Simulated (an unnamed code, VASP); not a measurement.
## Ni2P2O7: VASP beside the unnamed code

Aim: how closely do two programs agree when they are given the same cell, functional and k mesh? The cell is taken from a series of runs on this material, whose earlier steps may have relaxed, scaled, displaced or heated it; both programs get it as it stands.

Calculated with the unnamed code; plane waves, with VASP 6.6.1 beside it; PBE, LDA and PBE, DFT+U.

### 1. The starting structure

Symmetry: C2/m, No. 12, monoclinic system. Conventional cell: a = 6.401 Å, b = 8.217 Å, c = 4.451 Å, α = 90.00°, β = 102.68°, γ = 90.00°. Nearest to Ni lie 6 O at 2.02 to 2.19 Å. Nearest to P lie 4 O at 1.52 to 1.56 Å. O has 1 P at 1.52 Å and 2 Ni at 2.05 to 2.19 Å nearest. Nearest to O lie 1 P at 1.52 Å and 2 Ni at 2.02 Å. Nearest to O lie 2 P at 1.56 Å. Farther neighbours and most contacts between anions are not listed.

As a file:

```cif
data_structure
_symmetry_space_group_name_H-M 'C2/m'
_symmetry_Int_Tables_number 12
_cell_length_a 6.4006
_cell_length_b 8.2172
_cell_length_c 4.4509
_cell_angle_alpha 90.000
_cell_angle_beta 102.677
_cell_angle_gamma 90.000
_cell_volume 228.38
loop_
_atom_site_label
_atom_site_type_symbol
_atom_site_symmetry_multiplicity
_atom_site_Wyckoff_symbol
_atom_site_fract_x
_atom_site_fract_y
_atom_site_fract_z
_atom_site_occupancy
Ni1 Ni 4 h 0.50000 0.81332 0.50000 1
P1 P 4 i 0.22090 0.00000 0.90786 1
O1 O 8 j 0.23003 0.15447 0.72259 1
O2 O 4 i 0.37993 0.00000 0.21756 1
O3 O 2 a 0.00000 0.00000 0.00000 1
```

### 2. The unnamed code: single point, PBE

The unnamed code runs on its PAW soft_1 files.

With cell and atoms fixed, the geometry can't cause a difference; cores, projectors, grids and the points listed under the comparison can.

input.yaml reads:

```yaml
crystal:
  lattice:
    - [3.2002953073, -4.1085750438, 0.0]
    - [3.2002953073, 4.1085750438, 0.0]
    - [-0.9767453867, 0.0, 4.3423615933]
  atoms:
    - { symbol: Ni, position: [0.68668185, 0.31331815, 0.5], spin: 2.0 }
    - { symbol: Ni, position: [0.31331815, 0.68668185, 0.5], spin: 2.0 }
    - { symbol: P, position: [0.22090203, 0.22090203, 0.9078606] }
    - { symbol: P, position: [0.77909797, 0.77909797, 0.0921394] }
    - { symbol: O, position: [0.07555528, 0.384500635, 0.72259431] }
    - { symbol: O, position: [0.615499365, 0.92444472, 0.27740569] }
    - { symbol: O, position: [0.92444472, 0.615499365, 0.27740569] }
    - { symbol: O, position: [0.384500635, 0.07555528, 0.72259431] }
    - { symbol: O, position: [0.37992517, 0.37992517, 0.21755974] }
    - { symbol: O, position: [0.62007483, 0.62007483, 0.78244026] }
    - { symbol: O, position: [0.0, 0.0, 0.0] }
magnetization:
  spin_polarized: true
kpoints:
  mp_grid: { grid: [3, 3, 4] }
scf:
  lower_state_search: "off"
  occupations: { method: fermi_dirac, width: 0.01 }
hamiltonian:
  xc: pbe
  pseudopotentials: { kind: paw, paw: { folder: soft_1 } }
output:
  forces: true
  eigenstates:
    nscf_kmesh: { grid: [3, 3, 4] }
    top_band: c48
    magnetocrystalline_anisotropy:
      directions:
        - [1, 0, 0]
        - [0, 1, 0]
        - [0, 0, 1]
        - [1, 1, 0]
        - [1, 0, 1]
        - [0, 1, 1]
        - [1, 1, 1]
```

Run with:

```
$ dft run input.yaml --threads 4 --pin off --max-ram 9216MiB --backend cpu --events-out ev --progress --plain --runs-dir out
```

Numbers of over 12 decimals in the logs are rounded to 6 here.

Log:

```text
Engine: dft, aarch64-unknown-linux-gnu
Pseudopotentials: kind: paw
Pseudopotential: Ni, paw, valence charge 18, recommended cutoff 420 eV (normal), soft_1/Ni.paw
Pseudopotential: P, paw, valence charge 5, recommended cutoff 420 eV (normal), soft_1/P.paw
Pseudopotential: O, paw, valence charge 6, recommended cutoff 420 eV (normal), soft_1/O.paw
Functional definition: PBE
  parameter kappa = 0.804
  parameter beta = 0.066725
  exchange = pbe_x(kappa = kappa, mu = beta*pi^2/3)
  correlation = pbe_c(beta = beta)
Crystal: 11 atoms, lattice volume = 114.192 Å³
Basis set: ecut = 420 eV, 2235 PW (Γ), exchange–correlation on 72×72×60 points (8 copies of the dense FFT grid, shifted against one another)
Bands: 57, of which v1, the nominal top of the filled ones, is band 44 counted from 1 (43 counted from 0)
Symmetry: 4 space group operations
Space group: C2/m (ITA 12), of the structure as read, at distance tolerance 4.9e-5 Å
Magnetic group: BNS 12.58 (UNI 65), of the structure as read, at distance tolerance 4.9e-5 Å
k-points: 14 of 36
Non-local potential: Ni, projectors of the file, l = 0: 3, l = 1: 2, l = 2: 3, l = 3: 1
Non-local potential: P, projectors of the file, l = 0: 2, l = 1: 2, l = 2: 1
Non-local potential: O, projectors of the file, l = 0: 2, l = 1: 2, l = 2: 1
PAW form: soft (Blöchl's): semilocal exchange-correlation on the pseudo side does not see the compensation charge
PAW one-centre angular grid: Ni, 590 points (default); XC on 64 Gauss nodes
PAW one-centre angular grid: P, 110 points (default); XC on 64 Gauss nodes
PAW one-centre angular grid: O, 110 points (default); XC on 64 Gauss nodes
Initial density: superposition of atomic densities (chi_scale 0.1, normalization cell, long waves kept (reshape's long-wave potential 0.16 eV rms))
Starting moments: Σ|m| = 4 μB on 2 of 11 sites
Initial wavefunctions: pseudopotential atomic-orbital guess
Functional: x = pbe(κ = 0.804, μ = 0.219515), c = pbe(β = 0.066725)
SCF iter   1: F=—  HF=-17185.671845 eV  |F-HF|=—  |Δ(HF+E_count)|=         —  Δρ=3.15e-1 (↑8.42e-2 ↓3.15e-1)  dr2=1.59e2  dr2_m=1.56e1  M=0.334 μB ∫|m|=0.416 μB  β_m=0.30  ethr=3.10e-3  ⟨swp⟩=7.0  Hψ=7083  notcnv=0  defer=10
preconditioner: auto → Kerker (q_TF=auto, 2.612 Å⁻¹)  [metal: Δε(μ)=0.007 eV  Ē_g=16.059 eV  σ=0.010 eV  W_gap=0.17  n_scr=32 (ndim 8)  ℏωp=29.5 eV  f_vac=0.009  D(μ)=9.70/eV (n_scr^D=114)]
spin=Collinear: Kerker preconditioning applied to the charge; magnetization (m = ρ↑ − ρ↓) channel mixes plain (no charge-response kernel on spin).
SCF iter   2: F=—  HF=-17165.778544 eV  |F-HF|=—  |Δ(HF+E_count)|=    1.99e1  Δρ=6.60e-2 (↑6.60e-2 ↓6.53e-2)  dr2=1.05e1  dr2_m=6.68e-1  M=4.000 μB ∫|m|=4.026 μB  β_m=0.30  ethr=3.10e-3  ⟨swp⟩=4.0  Hψ=4107  notcnv=0  defer=119
preconditioner: auto → Resta (q_TF=auto, 2.612 Å⁻¹)  ε∞=4.9  [insulator: Δε(μ)=0.212 eV  Ē_g=15.005 eV  σ=0.010 eV  W_gap=1.00  n_scr=32 (ndim 8)  ℏωp=29.5 eV  f_vac=0.006  D(μ)=0.00/eV (n_scr^D=0)  ε∞_Penn≈4.9]
spin=Collinear: Resta preconditioning applied to the charge; magnetization (m = ρ↑ − ρ↓) channel mixes plain (no charge-response kernel on spin).
SCF iter   3: F=—  HF=-17163.370258 eV  |F-HF|=—  |Δ(HF+E_count)|=    2.41e0  Δρ=4.25e-2 (↑3.52e-2 ↓4.25e-2)  dr2=4.37e0  dr2_m=5.30e-1  M=3.999 μB ∫|m|=4.029 μB  β_m=0.30  ethr=3.10e-3  ⟨swp⟩=2.9  Hψ=3293  notcnv=0  defer=190
Mixer restart at iter 3: flushing history
spin-set hold released at iteration 3 (the charge has settled, or the pull on large starting moments outlasts its swing): the magnetisation degrees of freedom join the quasi-Newton model from the next iteration; the mixer history was flushed
SCF iter   4: F=—  HF=-17162.897705 eV  |F-HF|=—  |Δ(HF+E_count)|=   4.73e-1  Δρ=2.93e-2 (↑2.39e-2 ↓2.93e-2)  dr2=1.90e0  dr2_m=2.06e-1  M=4.000 μB ∫|m|=4.041 μB  β_m=0.58  ethr=3.10e-3  ⟨swp⟩=2.4  Hψ=2160  notcnv=0  defer=174
SCF iter   5: F=—  HF=-17163.102587 eV  |F-HF|=—  |Δ(HF+E_count)|=   2.05e-1  Δρ=9.21e-3 (↑4.92e-3 ↓9.21e-3)  dr2=1.17e-1  dr2_m=1.27e-2  M=4.000 μB ∫|m|=4.075 μB  β_m=0.79  ethr=2.16e-3  ⟨swp⟩=3.6  Hψ=2854  notcnv=0  defer=170
SCF iter   6: F=—  HF=-17163.198060 eV  |F-HF|=—  |Δ(HF+E_count)|=   9.55e-2  Δρ=8.36e-3 (↑5.78e-3 ↓8.36e-3)  dr2=1.34e-1  dr2_m=3.09e-3  M=4.000 μB ∫|m|=4.085 μB  β_m=0.70  ethr=1.33e-4  ⟨swp⟩=3.4  Hψ=3436  notcnv=0  defer=193
SCF iter   7: F=—  HF=-17163.175267 eV  |F-HF|=—  |Δ(HF+E_count)|=   2.28e-2  Δρ=5.13e-3 (↑3.00e-3 ↓5.13e-3)  dr2=4.02e-2  dr2_m=1.60e-3  M=4.000 μB ∫|m|=4.079 μB  β_m=0.54  ethr=1.33e-4  ⟨swp⟩=3.0  Hψ=2927  notcnv=0  defer=193
SCF iter   8: F=—  HF=-17163.168944 eV  |F-HF|=—  |Δ(HF+E_count)|=   6.32e-3  Δρ=1.23e-3 (↑7.72e-4 ↓1.23e-3)  dr2=3.14e-3  dr2_m=9.97e-5  M=4.000 μB ∫|m|=4.081 μB  β_m=0.77  ethr=4.57e-5  ⟨swp⟩=2.5  Hψ=2448  notcnv=0  defer=193
SCF iter   9: F=—  HF=-17163.170697 eV  |F-HF|=—  |Δ(HF+E_count)|=   1.75e-3  Δρ=6.37e-4 (↑4.27e-4 ↓6.37e-4)  dr2=9.42e-4  dr2_m=2.08e-5  M=4.000 μB ∫|m|=4.081 μB  β_m=0.78  ethr=3.57e-6  ⟨swp⟩=3.0  Hψ=2435  notcnv=0  defer=193
SCF iter  10: F=—  HF=-17163.170702 eV  |F-HF|=—  |Δ(HF+E_count)|=   5.31e-6  Δρ=1.11e-4 (↑1.03e-4 ↓1.11e-4)  dr2=3.43e-5  dr2_m=1.09e-6  M=4.000 μB ∫|m|=4.081 μB  β_m=0.76  ethr=1.07e-6  ⟨swp⟩=2.2  Hψ=2448  notcnv=0  defer=193
SCF iter  11: F=—  HF=-17163.170733 eV  |F-HF|=—  |Δ(HF+E_count)|=   3.04e-5  Δρ=6.72e-5 (↑3.77e-5 ↓6.72e-5)  dr2=6.71e-6  dr2_m=3.90e-7  M=4.000 μB ∫|m|=4.081 μB  β_m=0.86  ethr=3.90e-8  ⟨swp⟩=2.2  Hψ=2459  notcnv=0  defer=193
SCF iter  12: F=—  HF=-17163.170737 eV  |F-HF|=—  |Δ(HF+E_count)|=   4.95e-6  Δρ=7.83e-6 (↑7.79e-6 ↓7.83e-6)  dr2=2.42e-7  dr2_m=4.88e-9  M=4.000 μB ∫|m|=4.081 μB  β_m=0.93  ethr=7.62e-9  ⟨swp⟩=2.0  Hψ=2186  notcnv=0  defer=193
SCF iter  13: F=-17163.170738 eV  HF=-17163.170738 eV  |F-HF|=1.94e-8  |Δ(HF+E_count)|=   3.91e-7  Δρ=3.28e-6 (↑2.75e-6 ↓3.28e-6)  dr2=3.14e-8  dr2_m=5.05e-10  M=4.000 μB ∫|m|=4.081 μB  ethr=1.14e-10  ⟨swp⟩=16.8  Hψ=9552  notcnv=0
SCF 1 converged in 13 iterations: F = -17163.170738 eV  dr2 = 3.14e-8
  greatest PAW one-centre occupation: 1.002 electrons in one spin orbital (limit 2), on the Ni atom at site 1 (counted from 0), in its partial waves of l = 1
NSCF: frozen V_eff on 14 k-points
Magnetocrystalline anisotropy: 0 of 14 k-points coupled
Magnetocrystalline anisotropy: 14 of 14 k-points coupled
SCF converged after 13 iterations
Magnetization: 4.0000 μB (46.0000 up, 42.0000 down)
Absolute magnetization: 4.0719 μB (∫|ρ↑−ρ↓|, with the PAW one-centre terms)
Spin contamination: 0.0040 ħ² per cell (⟨S²⟩ above its minimum at these occupations)
Per-site moments (μB) at R_I (Å): [(1.614745, 0.835255), (1.614745, 0.835255), (0.00672707, 0.627718), (0.00672707, 0.627718), (0.076947, 0.627718), (0.076947, 0.627718), (0.076947, 0.627718), (0.076947, 0.627718), (0.088178, 0.628338), (0.088178, 0.628338), (0.013501, 0.641938)]
Free energy (F): -17163.170738 eV
Harris-Foulkes:  -17163.170738 eV  (|F-HF|=1.94e-8)
Internal energy: -17163.170738 eV  (E = F + TS)
E sigma→0 (E₀):  -17163.170738 eV
Fermi energy:    8.622363 eV
--- Per-component energies (eV) ---
  E_band       = -974.431940
  E_kinetic    = 2015.829519
  E_local      = -10953.185228  (includes V_loc(G=0)·N_el)
  E_nonlocal   = 202.967488
  E_hartree    = 5166.447755
  E_xc         = -872.344218
  E_vxc        = -1052.139326  (∫ρ·V_xc dr)
  E_paw        = -5574.363353  (= ΣΔE_a)
  E_vpaw       = -1520.810593  (= ΣTr[D̂ρ^β])
  E_aug_tail   = 0.007327  (compensation charges beyond the density's cutoff)
  E_ewald      = -7148.530029
  E_smearing   = -0.000000  (= −TS)
  E_closure    = 0.000000  (closes the sum)
  Σ components = -17163.170738   (vs F -17163.170738, Δ=0.00e0)
--- Forces (eV/Å), atoms counted from 1 ---
  atom   1  Ni     0.00000000     0.01625185     0.00000000
  atom   2  Ni     0.00000000    -0.01625185     0.00000000
  atom   3  P      0.03967529     0.00000000    -0.16046416
  atom   4  P     -0.03967529     0.00000000     0.16046416
  atom   5  O      0.10931705     0.59793775    -0.28479904
  atom   6  O     -0.10931705     0.59793775     0.28479904
  atom   7  O     -0.10931705    -0.59793775     0.28479904
  atom   8  O      0.10931705    -0.59793775    -0.28479904
  atom   9  O      0.34958762     0.00000000     0.64516446
  atom  10  O     -0.34958762     0.00000000    -0.64516446
  atom  11  O      0.00000000     0.00000000     0.00000000
  max |Σ_I F_I| component: 0.00e0 eV/Å
--- Band table (eV; the first three rows and the last of 28) ---
  k-point 0 ↑: bands = [... 40 lower, 6.6592, 6.8349, 7.0874, 7.1160, 7.1990, 7.5202, 12.0713, 15.7332, ... 9 higher]
  k-point 1 ↑: bands = [... 40 lower, 6.9415, 6.9766, 7.1039, 7.1207, 7.1738, 7.8063, 12.9773, 15.4975, ... 9 higher]
  k-point 2 ↑: bands = [... 40 lower, 6.9404, 7.0105, 7.1083, 7.3322, 7.4219, 8.0619, 14.5092, 14.5861, ... 9 higher]
  k-point 13 ↓: bands = [... 40 lower, 7.8610, 8.0323, 9.2702, 9.6515, 9.6958, 9.6996, 14.4390, 15.1830, ... 9 higher]
```

Run time: 43 s. Hardware: 4 threads of Arm Neoverse V1, shared host; peak memory 0.52 GiB.

The column dr2 measures how far the density is from self-consistency, as an energy; F and HF (Harris–Foulkes) agree once it is small.

[end of part 1 of 3]

[Lines on the potential files, build, host, timing and source positions are cut from VASP's logs without a mark.]

[Logs are printed without paths, hosts, clocks, repeated set-up lines and the standing remarks that a program may print on its own settings, such as how far it seeks lower states.]

[Hosts, paths, dates, database ids (printed as entryN), source tags and the programs' standing remarks are cut or masked in the printed files.]

[VASP runs that did not converge can be left out without a line of their own.]
